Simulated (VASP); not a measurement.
# Mg3Zr (Pm-3m) in VASP: single point with PBEsol

Aim: the single point of Mg3Zr with PBEsol.

Program: VASP 6.6.1. These are calculated values, not measurements. Logs are shortened: lines on timing, memory, paths and dates and some standing lists are left out, and cuts for length are marked.

## Step 1: The cell of the first run

It takes space group Pm-3m (No. 221, cubic). The conventional cell has a = 4.442 Å, b = 4.442 Å, c = 4.442 Å, α = 90.00°, β = 90.00°, γ = 90.00°. Mg (site symmetry 4/mmm) has 8 Mg at 3.14 Å and 4 Zr at 3.14 Å within 4.1 Å. Zr (site symmetry m-3m) has 12 Mg at 3.14 Å within 4.1 Å.

## Step 2: Single point, PBEsol

The input, INCAR:

```
ALGO = Normal ; EDIFF = 1E-6
ENCUT = 600 ; GGA = PS
GGA_COMPAT = F ; ISIF = 2
ISMEAR = 0 ; LASPH = T
LCHARG = F ; LREAL = F
LWAVE = F ; NBANDS = 17
NELM = 120 ; PREC = Accurate
SIGMA = 0.05
```

The input, KPOINTS:

```
k-points
0
Gamma
  10 10 10
```

The input, POSCAR:

```
Mg3Zr
1.0
    4.4422052300      0.0000000000      0.0000000000
    0.0000000000      4.4422052300      0.0000000000
    0.0000000000      0.0000000000      4.4422052300
Mg Zr
3 1
Direct
    0.5000000000      0.5000000000      0.0000000000
    0.5000000000      0.0000000000      0.5000000000
    0.0000000000      0.5000000000      0.5000000000
    0.0000000000      0.0000000000      0.0000000000
```

Potentials or basis: VASP PAW PBE potentials, release 64 (Mg, Zr_sv).

Started as:

```bash
> cat potpaw_PBE.64/Mg/POTCAR potpaw_PBE.64/Zr_sv/POTCAR > POTCAR
> mpirun -np 1 vasp_std > vasp.out
```

OUTCAR:

```text
EDIFF = 1E-6
   ENCUT = 600
   GGA = PS
   ISIF = 2
   ISMEAR = 0
   LASPH = T
   LREAL = F
   NELM = 120
   PREC = Accurate

 ion  position               nearest neighbor table
   1  0.500  0.500  0.000-   2 3.14   3 3.14   4 3.14   2 3.14   3 3.14   2 3.14   4 3.14   2 3.14
                             3 3.14   4 3.14   3 3.14   4 3.14
   2  0.500  0.000  0.500-   1 3.14   3 3.14   4 3.14   1 3.14   4 3.14   1 3.14   3 3.14   1 3.14
                             3 3.14   4 3.14   4 3.14   3 3.14
   3  0.000  0.500  0.500-   1 3.14   2 3.14   4 3.14   1 3.14   4 3.14   2 3.14   4 3.14   4 3.14
                             1 3.14   2 3.14   1 3.14   2 3.14
   4  0.000  0.000  0.000-   1 3.14   2 3.14   3 3.14   2 3.14   3 3.14   1 3.14   3 3.14   3 3.14
                             1 3.14   2 3.14   2 3.14   1 3.14

  LATTYP: Found a simple cubic cell.
 ALAT       =     4.4422052300

  Lattice vectors:

 A1 = (   4.4422052300,   0.0000000000,   0.0000000000)
 A2 = (   0.0000000000,   4.4422052300,   0.0000000000)
 A3 = (   0.0000000000,   0.0000000000,   4.4422052300)

Analysis of symmetry for initial positions (statically):
=====================================================================
 Subroutine PRICEL returns:
 Original cell was already a primitive cell.

 Routine SETGRP: Setting up the symmetry group for a
 simple cubic supercell.

 Subroutine GETGRP returns: Found 48 space group operations
 (whereof 48 operations were pure point group operations)
 out of a pool of 48 trial point group operations.

The static configuration has the point symmetry O_h .

Analysis of symmetry for dynamics (positions and initial velocities):
=====================================================================
 Subroutine PRICEL returns:
 Original cell was already a primitive cell.

 Routine SETGRP: Setting up the symmetry group for a
 simple cubic supercell.

 Subroutine GETGRP returns: Found 48 space group operations
 (whereof 48 operations were pure point group operations)
 out of a pool of 48 trial point group operations.

The dynamic configuration has the point symmetry O_h .

 Subroutine INISYM returns: Found 48 space group operations
 (whereof 48 operations are pure point group operations),
 and found     1 'primitive' translations

----------------------------------------------------------------------------------------

                                     Primitive cell

[... 95 lines left out ...]
   LREAL  =      F    real-space projection
   EDIFFG = 0.1E-04   stopping-criterion for IOM
   NSW    =      0    number of steps for IOM
   IBRION =     -1    ionic relax: 0-MD 1-quasi-New 2-CG
   NFREE  =      0    steps in history (QN), initial steepest desc. (CG)
   ISIF   =      2    stress and relaxation
   ISYM   =      2    0-nonsym 1-usesym 2-fastsym
   POTIM  = 0.5000    time-step for ionic-motion
   TEBEG  =    0.0;   TEEND  =   0.0 temperature during run
   PSTRESS=    0.0 pullay stress
   NELECT =      18.0000    total number of electrons
   NUPDOWN=      -1.0000    fix difference up-down
   EMIN   =  10.00;   EMAX   =-10.00  energy-range for DOS
   EFERMI =   0.00;   METHOD = LEGACY
   ISMEAR =     0;   SIGMA  =   0.05  broadening in eV -4-tet -1-fermi 0-gaus
   EFERMI_NEDOS =   21; number of points for ismear=-14 and -15
   IALGO  =     38    algorithm
   IMIX   =      4    mixing-type and parameters
     AMIX     =   0.40;   BMIX     =  1.00
     AMIX_MAG =   1.60;   BMIX_MAG =  1.00
  volume/ion in A,a.u.               =      21.91       147.89
  Fermi-wavevector in a.u.,A,eV,Ry     =   0.965829  1.825153 12.691872  0.932826
  Thomas-Fermi vector in A             =   2.095579
   LORBIT       =      0    0 simple, 1 ext, 2 COOP (PROOUT), +10 PAW based schemes
   GGA     = PS    functional components
   LHFCALC =     F    Hartree Fock is set to
   AEXX    =    0.0000 exact exchange contribution
   IVDW    =     0    specifies the selected vdW correction
   LEPSILON=     F    determine dielectric tensor
   LRPA    =     F    only Hartree local field effects (RPA)
 non-spin polarized calculation
 Gauss-broadening in eV      SIGMA  =   0.05
  energy-cutoff  :      600.00
  volume of cell :       87.66
 maximum number of plane-waves:      2968
 NGX is ok and might be reduce to    36
   NGX = 17   NGY = 17   NGZ = 17

 number of electron      18.0000000 magnetization

 Free energy of the ion-electron system (eV)
  ---------------------------------------------------
  ext. energy  EPLUGINS =         0.00000000
  ---------------------------------------------------
  free energy    TOTEN  =       -14.03703299 eV

  energy without entropy =      -14.03240993  energy(sigma->0) =      -14.03472146

 E-fermi :   4.0119     XC(G=0):  -9.4227

 val. band max:        3.9961859286   @ k =   0.4000   0.4000   0.1000
 cond. band min:       4.0125979285   @ k =   0.5000   0.3000   0.0000
 fundamental gap:      0.0164119999
 Fermi energy:         4.0119147955

 k-point     1 :       0.0000    0.0000    0.0000
  band No.  band energies     occupation
      1     -44.8048      2.00000
      2     -22.8475      2.00000
      3     -22.8475      2.00000
      4     -22.8475      2.00000
      5      -2.3539      2.00000
      6       2.8715      2.00000
[... 457 lines left out ...]
      4     -22.8483      2.00000
      5      -1.4549      2.00000
      6       1.3945      2.00000
[... 9 lines left out ...]
     16       9.5685      0.00000
     17      10.3081      0.00000

 [... further k-points ...]

------------------------ aborting loop because EDIFF is reached ----------------------------------------

  FORCE on cell =-STRESS in cart. coord.  units (eV):
  Direction    XX          YY          ZZ          XY          YZ          ZX
  --------------------------------------------------------------------------------------
  -------------------------------------------------------------------------------------
  Total       -0.4396834     -0.4396834     -0.4396834     -0.0000000      0.0000000      0.0000000
  in kB       -8.0362755     -8.0362755     -8.0362755     -0.0000000      0.0000000      0.0000000
  external PRESSURE =      -8.0362755 kB  Pullay stress =       0.0000000 kB

 VOLUME and BASIS-vectors are now :
 -----------------------------------------------------------------------------
  energy-cutoff  :      600.00
  volume of cell :       87.66
      direct lattice vectors                 reciprocal lattice vectors
     4.442205230  0.000000000  0.000000000     0.225113417  0.000000000  0.000000000
     0.000000000  4.442205230  0.000000000     0.000000000  0.225113417  0.000000000
     0.000000000  0.000000000  4.442205230     0.000000000  0.000000000  0.225113417

 POSITION                                       TOTAL-FORCE (eV/Angst)
 -----------------------------------------------------------------------------------
      2.22110      2.22110      0.00000         0.000000      0.000000      0.000000
      2.22110      0.00000      2.22110         0.000000      0.000000      0.000000
      0.00000      2.22110      2.22110         0.000000      0.000000      0.000000
      0.00000      0.00000      0.00000         0.000000      0.000000      0.000000
 -----------------------------------------------------------------------------------
    total drift:                                0.000000     -0.000000     -0.000000

  FREE ENERGIE OF THE ION-ELECTRON SYSTEM (eV)
  ---------------------------------------------------
  free  energy   TOTEN  =       -14.0370329917 eV

  energy  without entropy=      -14.0324099329  energy(sigma->0) =      -14.03472146
```

OSZICAR:

```text
N       E                     dE             d eps       ncg     rms          rms(c)
DAV:   1     0.102522591381E+03    0.10252E+03   -0.81989E+03  1904   0.101E+03
DAV:   2    -0.926125782056E+01   -0.11178E+03   -0.10790E+03  2492   0.220E+02
DAV:   3    -0.145928512163E+02   -0.53316E+01   -0.52411E+01  3264   0.391E+01
DAV:   4    -0.147104168953E+02   -0.11757E+00   -0.11742E+00  2214   0.549E+00
DAV:   5    -0.147127549923E+02   -0.23381E-02   -0.23377E-02  2881   0.693E-01    0.776E+00
DAV:   6    -0.141189717713E+02    0.59378E+00   -0.18168E+00  2081   0.713E+00    0.232E+00
DAV:   7    -0.140599008405E+02    0.59071E-01   -0.11790E-01  2267   0.180E+00    0.125E+00
DAV:   8    -0.140374774257E+02    0.22423E-01   -0.38738E-02  2376   0.103E+00    0.267E-01
DAV:   9    -0.140370667781E+02    0.41065E-03   -0.16495E-03  2448   0.305E-01    0.674E-02
DAV:  10    -0.140370372339E+02    0.29544E-04   -0.82966E-05  2608   0.700E-02    0.783E-03
DAV:  11    -0.140370331242E+02    0.41098E-05   -0.48964E-06  2349   0.175E-02    0.174E-03
DAV:  12    -0.140370329917E+02    0.13251E-06   -0.65203E-07  1146   0.405E-03
   1 F= -.14037033E+02 E0= -.14034721E+02  d E =-.462306E-02
```

stdout:

```text
POSCAR found type information on POSCAR MgZr
 POSCAR found :  2 types and       4 ions
 scaLAPACK will be used
 -----------------------------------------------------------------------------
|                                                                             |
|                                                                             |
|     You enforced a specific xc type in the INCAR file but a different       |
|     I HOPE YOU KNOW WHAT YOU ARE DOING!                                     |
|                                                                             |
 -----------------------------------------------------------------------------

 LDA part: xc-table for (Slater+PW92), standard interpolation
 POSCAR, INCAR and KPOINTS ok, starting setup
 FFT: planning ... GRIDC
 FFT: planning ... GRID_SOFT
 FFT: planning ... GRID
 WAVECAR not read
 entering main loop
```

It used 85 s of CPU time on 1 thread of Intel Xeon 8481C, with other jobs on the host.

What came out:

| Quantity | Value |
| --- | --- |
| Free energy | -14.0370 eV |
| Pressure | -0.8 GPa |
| Band gap on the k mesh | zero (bands 9 and 10 overlap by 1.39 eV) |

Levels at points of the mesh, in eV from the Fermi level:
```csv
k point,band 7,band 8,band 9,band 10,band 11,band 12
"(0.00, 0.00, 0.00)",-1.14,0.85,0.85,0.85,1.11,1.11
"(0.50, 0.00, 0.00)",-0.69,-0.29,-0.29,1.30,1.89,3.00
"(0.50, 0.50, 0.00)",-2.33,-2.33,0.20,0.20,1.75,2.09
"(0.50, 0.50, 0.50)",-2.11,-1.33,-0.46,-0.46,-0.46,1.22
```

Caveat: the PAW data sets were made with another functional, which shifts forces and pressure a little.
